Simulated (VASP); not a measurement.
# MgO: convergence, excitons with model screening

MgO, Fm-3m (no. 225), 2 atoms in the cell. PBE, BSE with a model dielectric function; PAW potentials Mg_GW, O_GW (PBE set). VASP 6.6.1.

Wanted: first bright excitation within 0.05 eV; spectrum broadened by 0.3 eV (imaginary part of ε) within 12 %.

k mesh of the G0W0 step: 4 × 4 × 4; Optimised for: exciton energies.

POSCAR:
```
MgO
1.0
    0.0000000000      2.0970013927      2.0970013927
    2.0970013927      0.0000000000      2.0970013927
    2.0970013927      2.0970013927      0.0000000000
Mg O
1 1
Direct
    0.0000000000      0.0000000000      0.0000000000
    0.5000000000      0.5000000000      0.5000000000
```

The series start from Conduction bands in the pairs: 4; Valence bands in the pairs: 3; Largest pair energy, which also ends the spectrum (eV): 25; Cutoff of the response function (eV): 120; Grid for exchange-like terms: Normal; k mesh: 6 × 6 × 6. Each series keeps the choices made before it, and each single choice may use up half of a tolerance. Times cover all steps of a run.

## Conduction bands in the pairs

| Conduction bands in the pairs | First bright excitation (eV) | Spectrum broadened by 0.3 eV (imaginary part of ε), largest deviation against the largest value | Time (s) |
|---|---|---|---|
| 1 | 6.352 | 60 % | 26 |
| 2 | 6.350 | 49 % | 28 |
| 4 | 6.348 | 3.5 % | 35 |
| 8 (reference) | 6.348 | 0 % | 56 |

## Valence bands in the pairs

| Valence bands in the pairs | First bright excitation (eV) | Spectrum broadened by 0.3 eV (imaginary part of ε), largest deviation against the largest value | Time (s) |
|---|---|---|---|
| 1 | 6.392 | 71 % | 28 |
| 2 | 6.367 | 20 % | 31 |
| 3 | 6.348 | 0 % | 35 |
| 4 (reference) | 6.348 | 0 % | 40 |

## Largest pair energy, which also ends the spectrum (eV)

| Largest pair energy, which also ends the spectrum (eV) | First bright excitation (eV) | Spectrum broadened by 0.3 eV (imaginary part of ε), largest deviation against the largest value | Time (s) |
|---|---|---|---|
| 9 | 6.395 | 100 % | 21 |
| 13 | 6.360 | 77 % | 26 |
| 18 | 6.350 | 34 % | 34 |
| 25 (reference) | 6.348 | 0 % | 35 |

## Cutoff of the response function (eV)

| Cutoff of the response function (eV) | First bright excitation (eV) | Spectrum broadened by 0.3 eV (imaginary part of ε), largest deviation against the largest value | Time (s) |
|---|---|---|---|
| 40 | 6.332 | 20 % | 36 |
| 80 | 6.336 | 17 % | 34 |
| 120 | 6.348 | 5 % | 35 |
| 180 (reference) | 6.355 | 0 % | 34 |

## Grid for exchange-like terms

| Grid for exchange-like terms | First bright excitation (eV) | Spectrum broadened by 0.3 eV (imaginary part of ε), largest deviation against the largest value | Time (s) |
|---|---|---|---|
| Normal | 6.348 | 0 % | 35 |
| Fast | 6.348 | 0.022 % | 29 |

## k mesh

| k mesh | First bright excitation (eV) | Spectrum broadened by 0.3 eV (imaginary part of ε), largest deviation against the largest value | Time (s) |
|---|---|---|---|
| 4 × 4 × 4 | 5.886 | 103 % | 22 |
| 6 × 6 × 6 | 6.348 | 38 % | 35 |
| 8 × 8 × 8 (reference) | 6.566 | 0 % | 136 |

## Question

The rows run from the loosest to the tightest (no order: grid for exchange-like terms). For each series: choose the loosest value from which every tighter one stays within half of the tolerance; where there is no order, keep the first row unless others stay within half of the tolerance and take at least 30 % less time, and then take the fastest.

## Answer

- Conduction bands in the pairs: 4
- Valence bands in the pairs: 3
- Largest pair energy, which also ends the spectrum (eV): 25, the tightest run, since the next looser one is off by more than half of the tolerance (convergence isn't shown beyond it)
- Cutoff of the response function (eV): 120
- Grid for exchange-like terms: Normal
- k mesh: 8 × 8 × 8, the tightest run, since the next looser one is off by more than half of the tolerance (convergence isn't shown beyond it)

## All choices together

| Input | First bright excitation (eV) | Spectrum broadened by 0.3 eV (imaginary part of ε), largest deviation against the largest value | Time (s) |
|---|---|---|---|
| no scissor, one pair of bands, coarse mesh (naive) | 3.457 | 96 % | 20 |
| chosen settings | 6.566 | 2.8 % | 136 |
| reference settings throughout | 6.571 | 0 % | 276 |

The chosen settings stay within the tolerance of the reference run, but the reference itself isn't shown to be converged in: Largest pair energy, which also ends the spectrum (eV), k mesh.

## The input

INCAR.step1:
```
EDIFF = 1E-8
ENCUT = 420
ISMEAR = 0
KPAR = 4
LASPH = T
LCHARG = F
LEPSILON = T
LRPA = T
LWAVE = F
PREC = Accurate
SIGMA = 0.02
```

INCAR.step2, as INCAR.step1 but for:
```
- LEPSILON = T
- LRPA = T
- LWAVE = F
+ LWAVE = T
```

INCAR.step3:
```
ALGO = Exact
EDIFF = 1E-7
ENCUT = 420
ISMEAR = 0
ISTART = 1
KPAR = 4
LASPH = T
LCHARG = F
LOPTICS = T
LWAVE = T
NBANDS = 64
NEDOS = 2000
NELM = 1
PREC = Accurate
SIGMA = 0.02
```

INCAR.step4:
```
ALGO = EVGW0
ENCUT = 420
ENCUTGW = 120
ISMEAR = 0
ISTART = 1
KPAR = 4
LASPH = T
LCHARG = F
LWAVE = T
NBANDS = 64
NBANDSGW = 20
NELMGW = 1
NOMEGA = 96
OMEGAMAX = 20
PREC = Accurate
PRECFOCK = Fast
SIGMA = 0.02
```

INCAR.step5:
```
EDIFF = 1E-7
ENCUT = 420
ISMEAR = 0
KPAR = 4
LASPH = T
LCHARG = F
LOPTICS = T
LWAVE = T
NBANDS = 16
NEDOS = 2000
PREC = Accurate
SIGMA = 0.02
```

INCAR.step6:
```
AEXX = 0.3407
ALGO = TDHF
ANTIRES = 0
CSHIFT = 0.15
EDIFF = 1E-7
ENCUT = 420
ENCUTGW = 120
HFSCREEN = 1.39
IBSE = 2
ISMEAR = 0
ISTART = 1
KPAR = 4
LADDER = T
LASPH = T
LCHARG = F
LFXC = F
LHARTREE = T
LHFCALC = T
LMODELHF = T
LWAVE = F
NBANDS = 16
NBANDSO = 3
NBANDSV = 4
NBSEEIG = 4
NOMEGA = 1000
OMEGAMAX = 25
PREC = Accurate
PRECFOCK = Normal
SCISSOR = 2.47
SIGMA = 0.02
```

KPOINTS.step1:
```
k-points
0
Gamma
  10 10 10
```

KPOINTS.step2:
```
k-points
0
Gamma
  4 4 4
```

KPOINTS.step5:
```
Automatic mesh
0
Gamma
  8 8 8
  0 0 0
```

Commands (each step's output is kept before the next begins):
```
cat potpaw_PBE.64/Mg_GW/POTCAR potpaw_PBE.64/O_GW/POTCAR > POTCAR
cp INCAR.step1 INCAR
cp KPOINTS.step1 KPOINTS
mpirun -np 4 vasp_std > vasp.out
rm WAVECAR CHG
cp INCAR.step2 INCAR
cp KPOINTS.step2 KPOINTS
mpirun -np 4 vasp_std > vasp.out
cp INCAR.step3 INCAR
mpirun -np 4 vasp_std > vasp.out
cp INCAR.step4 INCAR
mpirun -np 4 vasp_std > vasp.out
rm W*.tmp WAVECAR CHG WAVEDER
cp INCAR.step5 INCAR
cp KPOINTS.step5 KPOINTS
mpirun -np 4 vasp_std > vasp.out
cp INCAR.step6 INCAR
mpirun -np 4 vasp_std > vasp.out
```

Limits: The 8×8×8 mesh is coarse for a spectrum: peaks stand apart that a denser mesh merges; the scissor comes from a small G0W0 step, so absolute energies aren't converged; the pairs hold 3 valence and 4 conduction bands, and what lies beyond is missing from ε.

The chosen input took VASP 6.6.1 136 s on 4 cores (Intel Xeon 6975P-C (Granite Rapids)), a shared host.

## An input that fails: no ladder

It runs to its end, but against the unchanged starting input it is off by 0.971 eV in the first bright excitation, 90 % in the spectrum broadened by 0.3 eV (imaginary part of ε).

Changes against the starting input:
```
(step 6)
- LADDER = True
+ LADDER = False
```
